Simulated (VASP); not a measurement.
# NbMoS4 (P4/mmm) in VASP: a series of runs

The runs below take NbMoS4 through single point, with PBE.

Program: VASP 6.6.1. These are calculated values, not measurements. Logs are shortened: lines on timing, memory, paths and dates and some standing lists are left out, and cuts for length are marked.

## Step 1: The cell of the first run

The structure is tetragonal, space group P4/mmm (No. 123). Conventional cell: a = 3.926 Å, b = 3.926 Å, c = 6.754 Å, α = 90.00°, β = 90.00°, γ = 90.00°. Within 2.5 Å of Nb (site symmetry 4/mmm) lie 6 S at 1.90 to 1.96 Å. Mo (site symmetry 4/mmm) has 16 S at 3.14 to 3.91 Å and 4 Mo at 3.93 Å within 4.1 Å. S (site symmetry 4mm) has 1 Nb at 1.90 Å within 2.5 Å. S (site symmetry mmm) has 2 Nb at 1.96 Å within 2.6 Å.

The cell was generated, and may not be a known phase.

## Step 2: Single point, PBE, collinear spin

The input, INCAR:

```
SYSTEM = NbMoS4
  PREC = Accurate
  ENCUT = 500
  EDIFF = 1E-6
  ISMEAR = 0
  SIGMA = 0.1
  LREAL = .FALSE.
  LASPH = .TRUE.
  NELM = 200
  ALGO = Normal
  ISIF = 2
  LWAVE = .FALSE.
  LCHARG = .TRUE.
  ISPIN = 2
  MAGMOM = 0 1 0 0 0 0
  LORBIT = 11
  LMAXMIX = 4
  GGA = PE
  LELF = .TRUE.
  LVHAR = .TRUE.
  NBANDS = 38
  GGA_COMPAT = .FALSE.
```

The input, KPOINTS:

```
Automatic mesh
0
G
  4 4 4
  0 0 0
```

The input, POSCAR:

```
NbMoS4
1.0
    3.9260710200      0.0000000000      0.0000000000
    0.0000000000      3.9260710200      0.0000000000
    0.0000000000      0.0000000000      6.7540544600
Nb Mo S
1 1 4
Direct
    0.5000000000      0.5000000000      0.5000000000
    0.0000000000      0.0000000000      0.0000000000
    0.5000000000      0.5000000000      0.7816317100
    0.5000000000      0.5000000000      0.2183682900
    0.5000000000      0.0000000000      0.5000000000
    0.0000000000      0.5000000000      0.5000000000
```

Potentials or basis: VASP PAW PBE potentials, release 64 (Nb_sv, Mo_sv, S).

Started as:

```console
cat potpaw_PBE.64/Nb_sv/POTCAR potpaw_PBE.64/Mo_sv/POTCAR potpaw_PBE.64/S/POTCAR > POTCAR
mpirun -np 1 vasp_std > vasp.out
```

OUTCAR:

```text
SYSTEM = NbMoS4
   PREC = Accurate
   ENCUT = 500
   EDIFF = 1E-6
   ISMEAR = 0
   LREAL = .FALSE.
   LASPH = .TRUE.
   NELM = 200
   ISIF = 2
   ISPIN = 2
   LORBIT = 11
   GGA = PE

 ion  position               nearest neighbor table
   1  0.500  0.500  0.500-   3 1.90   4 1.90   5 1.96   6 1.96   5 1.96   6 1.96
   2  0.000  0.000  0.000-
   3  0.500  0.500  0.782-   1 1.90   5 2.73   6 2.73   5 2.73   6 2.73
   4  0.500  0.500  0.218-   1 1.90   5 2.73   6 2.73   5 2.73   6 2.73
   5  0.500  0.000  0.500-   1 1.96   1 1.96   4 2.73   3 2.73   3 2.73   4 2.73   6 2.78   6 2.78
                             6 2.78   6 2.78
   6  0.000  0.500  0.500-   1 1.96   1 1.96   4 2.73   3 2.73   3 2.73   4 2.73   5 2.78   5 2.78
                             5 2.78   5 2.78

  LATTYP: Found a simple tetragonal cell.
 ALAT       =     3.9260710200
 C/A-ratio  =     1.7203087834

  Lattice vectors:

 A1 = (   3.9260710200,   0.0000000000,   0.0000000000)
 A2 = (   0.0000000000,   3.9260710200,   0.0000000000)
 A3 = (   0.0000000000,   0.0000000000,   6.7540544600)

Analysis of symmetry for initial positions (statically):
=====================================================================
 Subroutine PRICEL returns:
 Original cell was already a primitive cell.

 Routine SETGRP: Setting up the symmetry group for a
 simple tetragonal supercell.

 Subroutine GETGRP returns: Found 16 space group operations
 (whereof 16 operations were pure point group operations)
 out of a pool of 16 trial point group operations.

The static configuration has the point symmetry D_4h.

Analysis of symmetry for dynamics (positions and initial velocities):
=====================================================================
 Subroutine PRICEL returns:
 Original cell was already a primitive cell.

 Routine SETGRP: Setting up the symmetry group for a
 simple tetragonal supercell.

 Subroutine GETGRP returns: Found 16 space group operations
 (whereof 16 operations were pure point group operations)
 out of a pool of 16 trial point group operations.

The dynamic configuration has the point symmetry D_4h.

Analysis of structural, dynamic, and magnetic symmetry:
=====================================================================
 Subroutine PRICEL returns:
 Original cell was already a primitive cell.

 Routine SETGRP: Setting up the symmetry group for a
 simple tetragonal supercell.

 Subroutine GETGRP returns: Found 16 space group operations
 (whereof 16 operations were pure point group operations)
 out of a pool of 16 trial point group operations.

The overall configuration has the point symmetry D_4h.

 Subroutine INISYM returns: Found 16 space group operations
 (whereof 16 operations are pure point group operations),
 and found     1 'primitive' translations

----------------------------------------------------------------------------------------

                                     Primitive cell

  volume of cell :     104.1072

  direct lattice vectors                    reciprocal lattice vectors
     3.926071020  0.000000000  0.000000000     0.254707568  0.000000000  0.000000000
     0.000000000  3.926071020  0.000000000     0.000000000  0.254707568  0.000000000
     0.000000000  0.000000000  6.754054460     0.000000000  0.000000000  0.148059215

  length of vectors
     3.926071020  3.926071020  6.754054460     0.254707568  0.254707568  0.148059215

  position of ions in fractional coordinates (direct lattice)
     0.500000000  0.500000000  0.500000000
     0.000000000  0.000000000  0.000000000
     0.500000000  0.500000000  0.781631710
     0.500000000  0.500000000  0.218368290
     0.500000000  0.000000000  0.500000000
     0.000000000  0.500000000  0.500000000

  ion indices of the primitive-cell ions
   primitive index   ion index
                 1           1
                 2           2
                 3           3
                 4           4
                 5           5
[... 29 lines left out ...]
            Coordinates               Weight
  0.000000  0.000000  0.000000      1.000000
  0.250000  0.000000  0.000000      4.000000
  0.500000  0.000000  0.000000      2.000000
  0.250000  0.250000  0.000000      4.000000
  0.500000  0.250000  0.000000      4.000000
  0.500000  0.500000  0.000000      1.000000
[... 10 lines left out ...]
  0.500000  0.250000  0.500000      4.000000
  0.500000  0.500000  0.500000      1.000000
   k-points           NKPTS =     18   k-points in BZ     NKDIM =     18   number of bands    NBANDS=     38
   number of dos      NEDOS =    301   number of ions     NIONS =      6
   total plane-waves  NPLWV =  45000
   dimension x,y,z NGX =    30 NGY =   30 NGZ =   50
   dimension x,y,z NGXF=    60 NGYF=   60 NGZF=  100
   ions per type =               1   1   4
   NGX,Y,Z   is equivalent  to a cutoff of  12.70, 12.70, 12.31 a.u.
   NGXF,Y,Z  is equivalent  to a cutoff of  25.41, 25.41, 24.61 a.u.
 SYSTEM =  NbMoS4
   PREC   = accura    normal or accurate (medium, high low for compatibility)
   ISTART =      0    job   : 0-new  1-cont  2-samecut
   ICHARG =      2    charge: 1-file 2-atom 10-const
   ISPIN  =      2    spin polarized calculation?
   LNONCOLLINEAR =      F non collinear calculations
   LSORBIT =      F    spin-orbit coupling
   LASPH  =      T    aspherical Exc in radial PAW
   ENCUT  =  500.0 eV  36.75 Ry    6.06 a.u.   7.16  7.16 12.31*2*pi/ulx,y,z
   NELM   =    200;   NELMIN=  2; NELMDL= -5     # of ELM steps
   EDIFF  = 0.1E-05   stopping-criterion for ELM
   LREAL  =      F    real-space projection
   EDIFFG = 0.1E-04   stopping-criterion for IOM
   NSW    =      0    number of steps for IOM
   IBRION =     -1    ionic relax: 0-MD 1-quasi-New 2-CG
   NFREE  =      0    steps in history (QN), initial steepest desc. (CG)
   ISIF   =      2    stress and relaxation
   ISYM   =      2    0-nonsym 1-usesym 2-fastsym
   POTIM  = 0.5000    time-step for ionic-motion
   TEBEG  =    0.0;   TEEND  =   0.0 temperature during run
   PSTRESS=    0.0 pullay stress
   NELECT =      51.0000    total number of electrons
   NUPDOWN=      -1.0000    fix difference up-down
   EMIN   =  10.00;   EMAX   =-10.00  energy-range for DOS
   EFERMI =   0.00;   METHOD = LEGACY
   ISMEAR =     0;   SIGMA  =   0.10  broadening in eV -4-tet -1-fermi 0-gaus
   EFERMI_NEDOS =   21; number of points for ismear=-14 and -15
   IALGO  =     38    algorithm
   IMIX   =      4    mixing-type and parameters
     AMIX     =   0.40;   BMIX     =  1.00
     AMIX_MAG =   1.60;   BMIX_MAG =  1.00
  volume/ion in A,a.u.               =      17.35       117.09
  Fermi-wavevector in a.u.,A,eV,Ry     =   1.290539  2.438766 22.660394  1.665492
  Thomas-Fermi vector in A             =   2.422365
   LORBIT       =     11    0 simple, 1 ext, 2 COOP (PROOUT), +10 PAW based schemes
   GGA     = PE    functional components
   LHFCALC =     F    Hartree Fock is set to
   AEXX    =    0.0000 exact exchange contribution
   IVDW    =     0    specifies the selected vdW correction
   LEPSILON=     F    determine dielectric tensor
   LRPA    =     F    only Hartree local field effects (RPA)
 spin polarized calculation
 Gauss-broadening in eV      SIGMA  =   0.10
  energy-cutoff  :      500.00
  volume of cell :      104.11
 maximum number of plane-waves:      2660
 NGX is ok and might be reduce to    30
   NGX = 15   NGY = 15   NGZ = 25

 number of electron      51.0000006 magnetization       3.5728341

 Free energy of the ion-electron system (eV)
  ---------------------------------------------------
  ext. energy  EPLUGINS =         0.00000000
  ---------------------------------------------------
  free energy    TOTEN  =       -19.10402440 eV

  energy without entropy =      -19.09004793  energy(sigma->0) =      -19.09703617

 E-fermi :   8.3426     XC(G=0): -10.7773

 val. band max:        8.3282792990   @ k =   0.2500   0.0000   0.5000
 cond. band min:       8.3531295896   @ k =   0.5000   0.2500   0.2500
 fundamental gap:      0.0248502906
 Fermi energy:         8.3426369318

 spin component 1

 k-point     1 :       0.0000    0.0000    0.0000
  band No.  band energies     occupation
      1     -53.5623      1.00000
      2     -46.5908      1.00000
      3     -27.8045      1.00000
      4     -27.7143      1.00000
      5     -27.7143      1.00000
      6     -24.1838      1.00000
[... 709 lines left out ...]
     36      15.8075      0.00000
     37      15.8075      0.00000
 Fermi energy:         8.3426369318

 spin component 2

 k-point     1 :       0.0000    0.0000    0.0000
  band No.  band energies     occupation
      1     -51.4268      1.00000
      2     -46.5745      1.00000
      3     -25.4055      1.00000
      4     -25.4055      1.00000
      5     -25.3076      1.00000
      6     -24.1403      1.00000
[... 709 lines left out ...]
     36      16.4289      0.00000
     37      16.4289      0.00000
 [bands above 37 left out]

------------------------ aborting loop because EDIFF is reached ----------------------------------------

  FORCE on cell =-STRESS in cart. coord.  units (eV):
  Direction    XX          YY          ZZ          XY          YZ          ZX
  --------------------------------------------------------------------------------------
  -------------------------------------------------------------------------------------
  Total       47.4558821     47.4558821     70.0439581      0.0000000      0.0000000      0.0000000
  in kB      730.3310612    730.3310612   1077.9544289      0.0000000      0.0000000      0.0000000
  external PRESSURE =     846.2055171 kB  Pullay stress =       0.0000000 kB

 VOLUME and BASIS-vectors are now :
 -----------------------------------------------------------------------------
  energy-cutoff  :      500.00
  volume of cell :      104.11
      direct lattice vectors                 reciprocal lattice vectors
     3.926071020  0.000000000  0.000000000     0.254707568  0.000000000  0.000000000
     0.000000000  3.926071020  0.000000000     0.000000000  0.254707568  0.000000000
     0.000000000  0.000000000  6.754054460     0.000000000  0.000000000  0.148059215

 POSITION                                       TOTAL-FORCE (eV/Angst)
 -----------------------------------------------------------------------------------
      1.96304      1.96304      3.37703         0.000000      0.000000      0.000000
      0.00000      0.00000      0.00000         0.000000      0.000000      0.000000
      1.96304      1.96304      5.27918         0.000000      0.000000     18.715914
      1.96304      1.96304      1.47487         0.000000     -0.000000    -18.715914
      1.96304      0.00000      3.37703         0.000000      0.000000      0.000000
      0.00000      1.96304      3.37703         0.000000      0.000000      0.000000
 -----------------------------------------------------------------------------------
    total drift:                                0.000000      0.000000      0.000000

  FREE ENERGIE OF THE ION-ELECTRON SYSTEM (eV)
  ---------------------------------------------------
  free  energy   TOTEN  =       -19.1040244040 eV

  energy  without entropy=      -19.0900479293  energy(sigma->0) =      -19.09703617

 total charge

# of ion       s       p       d       tot
------------------------------------------
    1        2.386   6.332   4.045  12.763
    2        2.147   5.999   3.832  11.978
    3        1.408   2.379   0.000   3.788
    4        1.408   2.379   0.000   3.788
    5        1.428   2.569   0.000   3.997
    6        1.428   2.569   0.000   3.997
--------------------------------------------------
tot         10.206  22.228   7.877  40.311

 magnetization (x)

# of ion       s       p       d       tot
------------------------------------------
    1        0.001  -0.022   0.061   0.040
    2        0.057   0.020   3.185   3.262
    3        0.006  -0.117   0.000  -0.111
    4        0.006  -0.117   0.000  -0.111
    5       -0.001  -0.040   0.000  -0.042
    6       -0.001  -0.040   0.000  -0.042
--------------------------------------------------
tot          0.067  -0.316   3.246   2.997
```

It took 5.1 min on 1 thread of Oxide Virtual Turin-like, shared host; peak memory 0.26 GiB.

Results:

```
Free energy                                           : -19.1040 eV
Pressure                                              : 84.6 GPa
Largest force                                         : 18.716 eV/Å
Net moment                                            : 3.57 μB per cell
Site moments                                          : Nb +0.04; Mo +3.26; S -0.11, -0.04 (each value once) μB
Valence electrons inside the program's atomic spheres : Nb 12.76; Mo 11.98; S 3.79, 4.00 (each value once)
```

Forces in eV/Å, atoms in the order of the input:
```
Nb    0.000   0.000   0.000
Mo    0.000   0.000   0.000
S     0.000   0.000  18.716
S     0.000   0.000 -18.716
S     0.000   0.000   0.000
S     0.000   0.000   0.000
```

Levels at points of the mesh, in eV from the Fermi level:
Spin up:
```csv
k point,band 24,band 25,band 26,band 27,band 28,band 29,band 30,band 31
"(0.00, 0.00, 0.00)",-1.43,-1.13,-1.13,-0.74,0.73,0.94,1.07,1.07
"(0.50, 0.00, 0.00)",-1.15,-0.81,-0.62,-0.22,1.06,1.40,2.16,2.90
"(0.50, 0.50, 0.00)",-0.42,-0.05,0.45,1.38,1.38,1.48,1.50,1.68
"(0.00, 0.00, 0.50)",-1.77,-0.91,-0.76,-0.32,-0.32,0.89,0.89,1.40
"(0.50, 0.00, 0.50)",-1.57,-1.22,-1.08,-0.81,-0.43,0.52,2.62,2.72
"(0.50, 0.50, 0.50)",-1.51,-0.41,0.15,0.15,0.47,0.93,1.48,3.18
```
Spin down:
| k point | band 20 | band 21 | band 22 | band 23 | band 24 | band 25 | band 26 | band 27 |
| --- | --- | --- | --- | --- | --- | --- | --- | --- |
| (0.00, 0.00, 0.00) | -2.73 | -2.26 | -2.26 | 0.05 | 0.76 | 0.76 | 0.93 | 1.01 |
| (0.50, 0.00, 0.00) | -3.39 | -3.37 | -0.21 | -0.20 | 0.13 | 0.95 | 1.28 | 2.07 |
| (0.50, 0.50, 0.00) | -4.06 | -0.87 | -0.87 | 0.31 | 1.44 | 1.53 | 1.87 | 2.29 |
| (0.00, 0.00, 0.50) | -2.82 | -2.02 | -2.02 | -1.98 | 0.36 | 0.90 | 0.90 | 0.92 |
| (0.50, 0.00, 0.50) | -3.17 | -3.09 | -2.37 | -1.67 | -0.39 | 0.42 | 1.39 | 1.40 |
| (0.50, 0.50, 0.50) | -3.67 | -2.98 | -1.38 | -1.38 | 0.60 | 1.44 | 2.18 | 2.23 |

Caveat: the k points lie up to 0.40 Å⁻¹ apart; forces of over 1 eV/Å act on the atoms, so gaps and moduli don't describe the material at rest.

## Step 3: Single point, PBE, collinear spin

This run uses another cell than the first one, of 26.94 Å³/atom.

The input, INCAR:

```
SYSTEM = NbMoS4
ALGO     = Normal         ! electronic algorithm
EDIFF    = 1E-6           ! SCF threshold, eV
ENCUT    = 500            ! plane-wave cutoff, eV
GGA      = PE             ! functional
GGA_COMPAT= .FALSE.      
ISIF     = 2              ! what is computed and relaxed
ISMEAR   = 0              ! smearing method
ISPIN    = 2              ! spin polarisation
LASPH    = .TRUE.         ! aspherical terms in the spheres
LCHARG   = .FALSE.        ! write CHGCAR
LMAXMIX  = 4              ! l up to which the mixer works
LORBIT   = 11             ! projections on sites
LREAL    = .FALSE.        ! projectors in reciprocal space
LWAVE    = .FALSE.        ! write WAVECAR
MAGMOM   = 0 1 0 0 0 0    ! initial moments
NBANDS   = 38             ! bands
NELM     = 200            ! most SCF steps
PREC     = Accurate       ! precision mode
SIGMA    = 0.1            ! smearing width, eV
```

The input, KPOINTS:

```
k-points
0
G
  4 4 4
  0 0 0
```

The input, POSCAR:

```
NbMoS4
1.0
    4.5934352894      0.0000000000      0.0000000000
    0.0000000000      4.5934352894      0.0000000000
    0.0000000000      0.0000000000      7.6600719788
Nb Mo S
1 1 4
Direct
    0.5000000000      0.5000000000      0.5000000000
    0.0000000000      0.0000000000      0.0000000000
    0.5000000000      0.5000000000      0.8291318825
    0.5000000000      0.5000000000      0.1708681175
    0.5000000000      0.0000000000      0.5000000000
    0.0000000000      0.5000000000      0.5000000000
```

Potentials or basis: VASP PAW PBE potentials, release 64 (Nb_sv, Mo_sv, S).

Started as:

```console
cat potpaw_PBE.64/Nb_sv/POTCAR potpaw_PBE.64/Mo_sv/POTCAR potpaw_PBE.64/S/POTCAR > POTCAR
mpirun -np 1 vasp_std > vasp.out
```

Run time: 7.3 min. Hardware: 1 thread of Oxide Virtual Turin-like, shared host; peak memory 0.36 GiB.

It converged, with:

```yaml
Free_energy: -33.8330 eV
Pressure: -0.1 GPa
Largest_force: 0.021 eV/Å
Net_moment: 3.50 μB per cell
Site_moments: Nb +0.11; Mo +3.76; S -0.26, -0.13 (each value once) μB
Valence_electrons_inside_the_program's_atomic_spheres: Nb 10.64; Mo 11.93; S 3.59, 3.77 (each value once)
```

Forces in eV/Å, atoms in the order of the input:
```
Nb   0.000  0.000  0.000
Mo   0.000  0.000  0.000
S    0.000  0.000 -0.021
S    0.000  0.000  0.021
S    0.000  0.000  0.000
S    0.000  0.000  0.000
```

Levels at points of the mesh, in eV from the Fermi level:
Spin up:
```csv
k point,band 24,band 25,band 26,band 27,band 28,band 29,band 30,band 31
"(0.00, 0.00, 0.00)",-0.81,-0.55,-0.55,-0.42,-0.07,-0.07,0.03,1.02
"(0.50, 0.00, 0.00)",-0.83,-0.83,-0.70,-0.05,0.36,1.02,1.44,2.68
"(0.50, 0.50, 0.00)",-0.63,-0.58,0.42,0.73,0.73,0.90,0.97,3.20
"(0.00, 0.00, 0.50)",-0.82,-0.80,-0.43,-0.20,-0.20,0.39,0.39,0.61
"(0.50, 0.00, 0.50)",-0.82,-0.81,-0.76,-0.64,-0.52,-0.16,1.24,2.40
"(0.50, 0.50, 0.50)",-0.92,-0.63,-0.53,0.26,0.26,0.75,0.97,3.01
```
Spin down:
```csv
k point,band 21,band 22,band 23,band 24,band 25,band 26,band 27,band 28
"(0.00, 0.00, 0.00)",-1.17,-0.38,-0.23,-0.23,0.82,1.14,1.14,1.42
"(0.50, 0.00, 0.00)",-1.74,-1.45,-0.36,0.54,1.34,1.99,2.05,2.09
"(0.50, 0.50, 0.00)",-0.49,-0.49,0.20,0.73,2.12,2.20,2.35,2.35
"(0.00, 0.00, 0.50)",-0.91,-0.91,-0.37,-0.19,-0.19,0.66,0.66,1.51
"(0.50, 0.00, 0.50)",-1.76,-1.37,-1.35,-0.54,0.49,1.88,2.02,2.10
"(0.50, 0.50, 0.50)",-1.67,-1.48,-1.48,0.73,2.01,2.15,2.47,2.47
```
